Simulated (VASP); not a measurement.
# Ti4As3 (I-43d) in VASP: electric field gradients with r2SCAN

Aim: the electric field gradients of Ti4As3 with r2SCAN.

Program: VASP 6.6.1. These are calculated values, not measurements. Logs are shortened: lines on timing, memory, paths and dates and some standing lists are left out, and cuts for length are marked.

## 1. The cell of the first run

The structure is cubic, space group I-43d (No. 220). Conventional cell: a = 7.669 Å, b = 7.669 Å, c = 7.669 Å, α = 90.00°, β = 90.00°, γ = 90.00°. Within 3.4 Å of Ti (site symmetry 3) lie 6 As at 2.58 to 2.73 Å and 5 Ti at 2.92 to 3.32 Å. As (site symmetry -4) has 8 Ti at 2.58 to 2.73 Å within 3.4 Å.

## 2. Electric field gradients, r2SCAN

POSCAR

```
Ti4As3
1.0
   -3.8344510866      3.8344510866      3.8344510866
    3.8344510866     -3.8344510866      3.8344510866
    3.8344510866      3.8344510866     -3.8344510866
Ti As
8 6
Direct
    0.3503985800      0.5000000000      0.0000000000
    0.0000000000      0.3503985800      0.5000000000
    0.5000000000      0.0000000000      0.8503985800
    0.1496014200      0.1496014200      0.1496014200
    0.0000000000      0.8503985800      0.5000000000
    0.6496014200      0.6496014200      0.6496014200
    0.8503985800      0.5000000000      0.0000000000
    0.5000000000      0.0000000000      0.3503985800
    0.8750000000      0.1250000000      0.7500000000
    0.1250000000      0.7500000000      0.8750000000
    0.3750000000      0.2500000000      0.6250000000
    0.6250000000      0.3750000000      0.2500000000
    0.7500000000      0.8750000000      0.1250000000
    0.2500000000      0.6250000000      0.3750000000
```

INCAR.step1

```
SYSTEM = Ti4As3
  PREC = Accurate
  ENCUT = 520
  ISMEAR = -1
  SIGMA = 0.05
  LREAL = .False.
  LASPH = .True.
  NELM = 100
  NBANDS = 76
  GGA = PE
  ALGO = Normal
  EDIFF = 1E-4
  LWAVE = .True.
  LCHARG = .False.
```

INCAR.step2

```
SYSTEM = Ti4As3
  PREC = Accurate
  ENCUT = 520
  EDIFF = 1E-8
  ISMEAR = -1
  SIGMA = 0.05
  LREAL = .False.
  LASPH = .True.
  NELM = 100
  ALGO = Normal
  ISIF = 2
  LWAVE = .False.
  LCHARG = .False.
  METAGGA = R2SCAN
  LMIXTAU = .True.
  LEFG = .True.
  NBANDS = 76
  ISTART = 1
```

KPOINTS

```
regular mesh
0
Gamma
  6 6 6
  0 0 0
```

Potentials or basis: VASP PAW PBE potentials, release 64 (Ti_sv, As).

Command:

```bash
cat potpaw_PBE.64/Ti_sv/POTCAR potpaw_PBE.64/As/POTCAR > POTCAR
cp INCAR.step1 INCAR
mpirun -np 1 vasp_std > vasp.out
cp INCAR.step2 INCAR
mpirun -np 1 vasp_std > vasp.out
```

OUTCAR:

```text
SYSTEM = Ti4As3
   PREC = Accurate
   ENCUT = 520
   EDIFF = 1E-8
   ISMEAR = -1
   LREAL = .False.
   LASPH = .True.
   NELM = 100
   ISIF = 2
   METAGGA = R2SCAN
   ISTART = 1

 ion  position               nearest neighbor table
   1  0.350  0.500  0.000-  11 2.58  12 2.58  13 2.58  10 2.73   9 2.73  14 2.73
   2  0.000  0.350  0.500-  10 2.58  12 2.58  14 2.58   9 2.73  13 2.73  11 2.73
   3  0.500  0.000  0.850-  10 2.58  12 2.58  13 2.58  11 2.73  14 2.73   9 2.73
   4  0.150  0.150  0.150-   9 2.58  10 2.58  13 2.58  12 2.73  11 2.73  14 2.73
   5  0.000  0.850  0.500-   9 2.58  11 2.58  13 2.58  12 2.73  10 2.73  14 2.73
   6  0.650  0.650  0.650-  12 2.58  14 2.58  11 2.58  10 2.73  13 2.73   9 2.73
   7  0.850  0.500  0.000-  14 2.58  10 2.58   9 2.58  12 2.73  13 2.73  11 2.73
   8  0.500  0.000  0.350-   9 2.58  11 2.58  14 2.58  13 2.73  10 2.73  12 2.73
   9  0.875  0.125  0.750-   4 2.58   5 2.58   8 2.58   7 2.58   6 2.73   1 2.73   2 2.73   3 2.73
[... 7 lines left out ...]
  13  0.750  0.875  0.125-   1 2.58   3 2.58   5 2.58   4 2.58   2 2.73   6 2.73   7 2.73   8 2.73

  14  0.250  0.625  0.375-   6 2.58   7 2.58   8 2.58   2 2.58   5 2.73   1 2.73   3 2.73   4 2.73

  LATTYP: Found a body centered cubic cell.
 ALAT       =     7.6689021732

  Lattice vectors:

 A1 = (  -3.8344510866,   3.8344510866,   3.8344510866)
 A2 = (   3.8344510866,  -3.8344510866,   3.8344510866)
 A3 = (   3.8344510866,   3.8344510866,  -3.8344510866)

Analysis of symmetry for initial positions (statically):
=====================================================================
 Subroutine PRICEL returns:
 Original cell was already a primitive cell.

 Routine SETGRP: Setting up the symmetry group for a
 body centered cubic supercell.

 Subroutine GETGRP returns: Found 24 space group operations
 (whereof  3 operations were pure point group operations)
 out of a pool of 48 trial point group operations.

The static configuration has the point symmetry C_3 .
 The point group associated with its full space group is T_d .

Analysis of symmetry for dynamics (positions and initial velocities):
=====================================================================
 Subroutine PRICEL returns:
 Original cell was already a primitive cell.

 Routine SETGRP: Setting up the symmetry group for a
 body centered cubic supercell.

 Subroutine GETGRP returns: Found 24 space group operations
 (whereof  3 operations were pure point group operations)
 out of a pool of 48 trial point group operations.

The dynamic configuration has the point symmetry C_3 .
 The point group associated with its full space group is T_d .

 Subroutine INISYM returns: Found 24 space group operations
 (whereof  3 operations are pure point group operations),
 and found     1 'primitive' translations

----------------------------------------------------------------------------------------

                                     Primitive cell

  volume of cell :     225.5120

  direct lattice vectors                    reciprocal lattice vectors
    -3.834451087  3.834451087  3.834451087     0.000000000  0.130396761  0.130396761
     3.834451087 -3.834451087  3.834451087     0.130396761  0.000000000  0.130396761
     3.834451087  3.834451087 -3.834451087     0.130396761  0.130396761  0.000000000

  length of vectors
     6.641464101  6.641464101  6.641464101     0.184408867  0.184408867  0.184408867

  position of ions in fractional coordinates (direct lattice)
     0.350398580  0.500000000  0.000000000
     0.000000000  0.350398580  0.500000000
     0.500000000  0.000000000  0.850398580
     0.149601420  0.149601420  0.149601420
     0.000000000  0.850398580  0.500000000
     0.649601420  0.649601420  0.649601420
     0.850398580  0.500000000  0.000000000
     0.500000000  0.000000000  0.350398580
     0.875000000  0.125000000  0.750000000
     0.125000000  0.750000000  0.875000000
     0.375000000  0.250000000  0.625000000
     0.625000000  0.375000000  0.250000000
     0.750000000  0.875000000  0.125000000
     0.250000000  0.625000000  0.375000000

  ion indices of the primitive-cell ions
   primitive index   ion index
                 1           1
                 2           2
                 3           3
                 4           4
                 5           5
                 6           6
                 7           7
                 8           8
                 9           9
                10          10
                11          11
                12          12
                13          13
                14          14

[... 76 lines left out ...]
   EFERMI =   0.00;   METHOD = LEGACY
   ISMEAR =    -1;   SIGMA  =   0.05  broadening in eV -4-tet -1-fermi 0-gaus
   EFERMI_NEDOS =   21; number of points for ismear=-14 and -15
   IALGO  =     38    algorithm
   IMIX   =      4    mixing-type and parameters
     AMIX     =   0.40;   BMIX     =  1.00
     AMIX_MAG =   1.60;   BMIX_MAG =  1.00
  volume/ion in A,a.u.               =      16.11       108.70
  Fermi-wavevector in a.u.,A,eV,Ry     =   1.348368  2.548046 24.736706  1.818097
  Thomas-Fermi vector in A             =   2.476043
   LORBIT       =      0    0 simple, 1 ext, 2 COOP (PROOUT), +10 PAW based schemes
   METAGGA = R2SCAN    functional components
   LHFCALC =     F    Hartree Fock is set to
   AEXX    =    0.0000 exact exchange contribution
   IVDW    =     0    specifies the selected vdW correction
   LEPSILON=     F    determine dielectric tensor
   LRPA    =     F    only Hartree local field effects (RPA)
 non-spin polarized calculation
  energy-cutoff  :      520.00
  volume of cell :      225.51
 maximum number of plane-waves:      6098
 NGX is ok and might be reduce to    50
   NGX = 25   NGY = 25   NGZ = 25

 number of electron     126.0000058 magnetization

 Free energy of the ion-electron system (eV)
  ---------------------------------------------------
  ext. energy  EPLUGINS =         0.00000000
  ---------------------------------------------------
  free energy    TOTEN  =      -205.85867387 eV

  energy without entropy =     -205.76031163  energy(sigma->0) =     -205.80949275

 E-fermi :   9.1465     XC(G=0): -12.3992

 val. band max:        9.1283420476   @ k =  -0.3333   0.3333   0.1667
 cond. band min:       9.1719201244   @ k =   0.1667   0.1667   0.0000
 fundamental gap:      0.0435780768
 Fermi energy:         9.1464906335

 k-point     1 :       0.0000    0.0000    0.0000
  band No.  band energies     occupation
      1     -50.4832      2.00000
      2     -50.4671      2.00000
      3     -50.4365      2.00000
      4     -50.4365      2.00000
      5     -50.4365      2.00000
      6     -50.4297      2.00000
[... 1237 lines left out ...]
     74      10.4970      0.00000
     75      10.8533      0.00000
 [bands above 75 left out]

------------------------ aborting loop because EDIFF is reached ----------------------------------------

  FORCE on cell =-STRESS in cart. coord.  units (eV):
  Direction    XX          YY          ZZ          XY          YZ          ZX
  --------------------------------------------------------------------------------------
  -------------------------------------------------------------------------------------
  Total        0.1844863      0.1844863      0.1844863     -0.0000000     -0.0000000      0.0000000
  in kB        1.3107053      1.3107053      1.3107053     -0.0000000     -0.0000000      0.0000000
  external PRESSURE =       1.3107053 kB  Pullay stress =       0.0000000 kB

 VOLUME and BASIS-vectors are now :
 -----------------------------------------------------------------------------
  energy-cutoff  :      520.00
  volume of cell :      225.51
      direct lattice vectors                 reciprocal lattice vectors
    -3.834451087  3.834451087  3.834451087     0.000000000  0.130396761  0.130396761
     3.834451087 -3.834451087  3.834451087     0.130396761  0.000000000  0.130396761
     3.834451087  3.834451087 -3.834451087     0.130396761  0.130396761  0.000000000

 POSITION                                       TOTAL-FORCE (eV/Angst)
 -----------------------------------------------------------------------------------
      0.57364     -0.57364      3.26081         0.003717     -0.003717     -0.003717
      3.26081      0.57364     -0.57364        -0.003717      0.003717     -0.003717
      1.34359      5.17804     -1.34359        -0.003717     -0.003717      0.003717
      0.57364      0.57364      0.57364         0.003717      0.003717      0.003717
      5.17804     -1.34359      1.34359        -0.003717      0.003717     -0.003717
      2.49086      2.49086      2.49086         0.003717      0.003717      0.003717
     -1.34359      1.34359      5.17804         0.003717     -0.003717     -0.003717
     -0.57364      3.26081      0.57364        -0.003717     -0.003717      0.003717
      0.00000      5.75168      0.95861         0.000000     -0.000000     -0.000000
      5.75168      0.95861      0.00000         0.000000      0.000000     -0.000000
      1.91723      2.87584      0.00000         0.000000      0.000000      0.000000
      0.00000      1.91723      2.87584         0.000000     -0.000000      0.000000
      0.95861      0.00000      5.75168         0.000000     -0.000000      0.000000
      2.87584      0.00000      1.91723         0.000000      0.000000      0.000000
 -----------------------------------------------------------------------------------
    total drift:                               -0.000003     -0.000003     -0.000003

  FREE ENERGIE OF THE ION-ELECTRON SYSTEM (eV)
  ---------------------------------------------------
  free  energy   TOTEN  =      -205.8586738670 eV

  energy  without entropy=     -205.7603116337  energy(sigma->0) =     -205.80949275

 Electric field gradients (V/A^2)
---------------------------------------------------------------------
 ion       V_xx      V_yy      V_zz      V_xy      V_xz      V_yz
---------------------------------------------------------------------
   1       0.000    -0.000    -0.000    -6.846    -6.846     6.849
   2      -0.000     0.000    -0.000    -6.846     6.849    -6.846
   3      -0.000    -0.000     0.000     6.849    -6.846    -6.846
   4       0.000     0.000    -0.000     6.849     6.849     6.849
   5      -0.000     0.000    -0.000    -6.846     6.849    -6.846
   6      -0.000    -0.000    -0.000     6.849     6.849     6.849
   7       0.000    -0.000    -0.000    -6.846    -6.846     6.849
   8      -0.000    -0.000     0.000     6.849    -6.846    -6.846
   9     -27.348   -27.348    54.695    -0.000    -0.000    -0.000
  10     -27.348    54.695   -27.348    -0.000    -0.000    -0.000
  11     -27.348    54.695   -27.348    -0.000    -0.000    -0.000
  12     -27.348   -27.348    54.695    -0.000    -0.000    -0.000
  13      54.695   -27.348   -27.348    -0.000    -0.000    -0.000
  14      54.695   -27.348   -27.348    -0.000    -0.000    -0.000
---------------------------------------------------------------------

 Electric field gradients after diagonalization (V/A^2)
 (convention: |V_zz| > |V_xx| > |V_yy|)
----------------------------------------------------------------------
 ion       V_xx      V_yy      V_zz     asymmetry (V_yy - V_xx)/ V_zz
----------------------------------------------------------------------
   1      -6.849    -6.845    13.693       0.000
   2      -6.849    -6.845    13.693       0.000
   3      -6.849    -6.845    13.693       0.000
   4      -6.849    -6.849    13.698       0.000
   5      -6.849    -6.845    13.693       0.000
   6      -6.849    -6.849    13.698       0.000
   7      -6.849    -6.845    13.693       0.000
   8      -6.849    -6.845    13.693       0.000
   9     -27.348   -27.348    54.695       0.000
  10     -27.348   -27.348    54.695       0.000
  11     -27.348   -27.348    54.695       0.000
  12     -27.348   -27.348    54.695       0.000
  13     -27.348   -27.348    54.695       0.000
  14     -27.348   -27.348    54.695       0.000
----------------------------------------------------------------------

           NMR quadrupolar parameters

 Cq : quadrupolar parameter    Cq=e*Q*V_zz/h
 eta: asymmetry parameters     (V_yy - V_xx)/ V_zz
 Q  : nuclear electric quadrupole moment in mb (millibarn)
----------------------------------------------------------------------
 ion       Cq(MHz)       eta       Q (mb)
----------------------------------------------------------------------
   1       0.033       0.000       1.000
   2       0.033       0.000       1.000
   3       0.033       0.000       1.000
   4       0.033       0.000       1.000
   5       0.033       0.000       1.000
   6       0.033       0.000       1.000
   7       0.033       0.000       1.000
   8       0.033       0.000       1.000
   9       0.132       0.000       1.000
  10       0.132       0.000       1.000
  11       0.132       0.000       1.000
  12       0.132       0.000       1.000
  13       0.132       0.000       1.000
  14       0.132       0.000       1.000
----------------------------------------------------------------------
```

Wall time 22 min (1 thread of Intel Xeon 6975P-C (Granite Rapids), shared host); peak memory 0.48 GiB.

What came out:

| Quantity | Value |
| --- | --- |
| Free energy | -205.8587 eV |
| Pressure | 0.1 GPa |
| Largest force | 0.006 eV/Å |
| Band gap on the k mesh | zero (bands 63 and 64 overlap by 1.12 eV) |
| Largest electric field gradient by atom | Ti +13.7; As +54.7 V/Å² |

Forces on the atoms (eV/Å):
```
Ti   0.004 -0.004 -0.004
Ti  -0.004  0.004 -0.004
Ti  -0.004 -0.004  0.004
Ti   0.004  0.004  0.004
Ti  -0.004  0.004 -0.004
Ti   0.004  0.004  0.004
Ti   0.004 -0.004 -0.004
Ti  -0.004 -0.004  0.004
As   0.000  0.000  0.000
As   0.000  0.000  0.000
As   0.000  0.000  0.000
As   0.000  0.000  0.000
As   0.000  0.000  0.000
As   0.000  0.000  0.000
```

Levels at points of the mesh, in eV from the Fermi level:
```csv
k point,band 59,band 60,band 61,band 62,band 63,band 64,band 65,band 66,band 67,band 68
"(0.00, 0.00, 0.00)",-0.66,-0.66,-0.66,-0.41,-0.33,-0.33,0.26,0.26,0.26,0.88
"(0.50, 0.00, 0.00)",-0.84,-0.84,-0.63,-0.63,0.12,0.12,0.24,0.24,0.51,0.51
"(0.50, 0.50, 0.50)",-1.20,-1.20,-1.20,-1.20,0.78,0.78,0.78,0.78,0.78,0.78
```

Electric field gradients, principal values (V/Å²):
| atom | least | middle | greatest (by size) |
| --- | --- | --- | --- |
| 1 Ti | -6.845 | -6.849 | 13.693 |
| 2 Ti | -6.845 | -6.849 | 13.693 |
| 3 Ti | -6.845 | -6.849 | 13.693 |
| 4 Ti | -6.849 | -6.849 | 13.698 |
| 5 Ti | -6.845 | -6.849 | 13.693 |
| 6 Ti | -6.849 | -6.849 | 13.698 |
| 7 Ti | -6.845 | -6.849 | 13.693 |
| 8 Ti | -6.845 | -6.849 | 13.693 |
| 9 As | -27.348 | -27.348 | 54.695 |
| 10 As | -27.348 | -27.348 | 54.695 |
| 11 As | -27.348 | -27.348 | 54.695 |
| 12 As | -27.348 | -27.348 | 54.695 |
| 13 As | -27.348 | -27.348 | 54.695 |
| 14 As | -27.348 | -27.348 | 54.695 |

Caveat: without QUAD_EFG the Cq values of the log hold for a quadrupole moment of 1 mb, not for the nuclei; the PAW data sets were made with another functional, which shifts forces and pressure a little.

The gap in the log of VASP goes by the Fermi energy; the results here count the filled bands.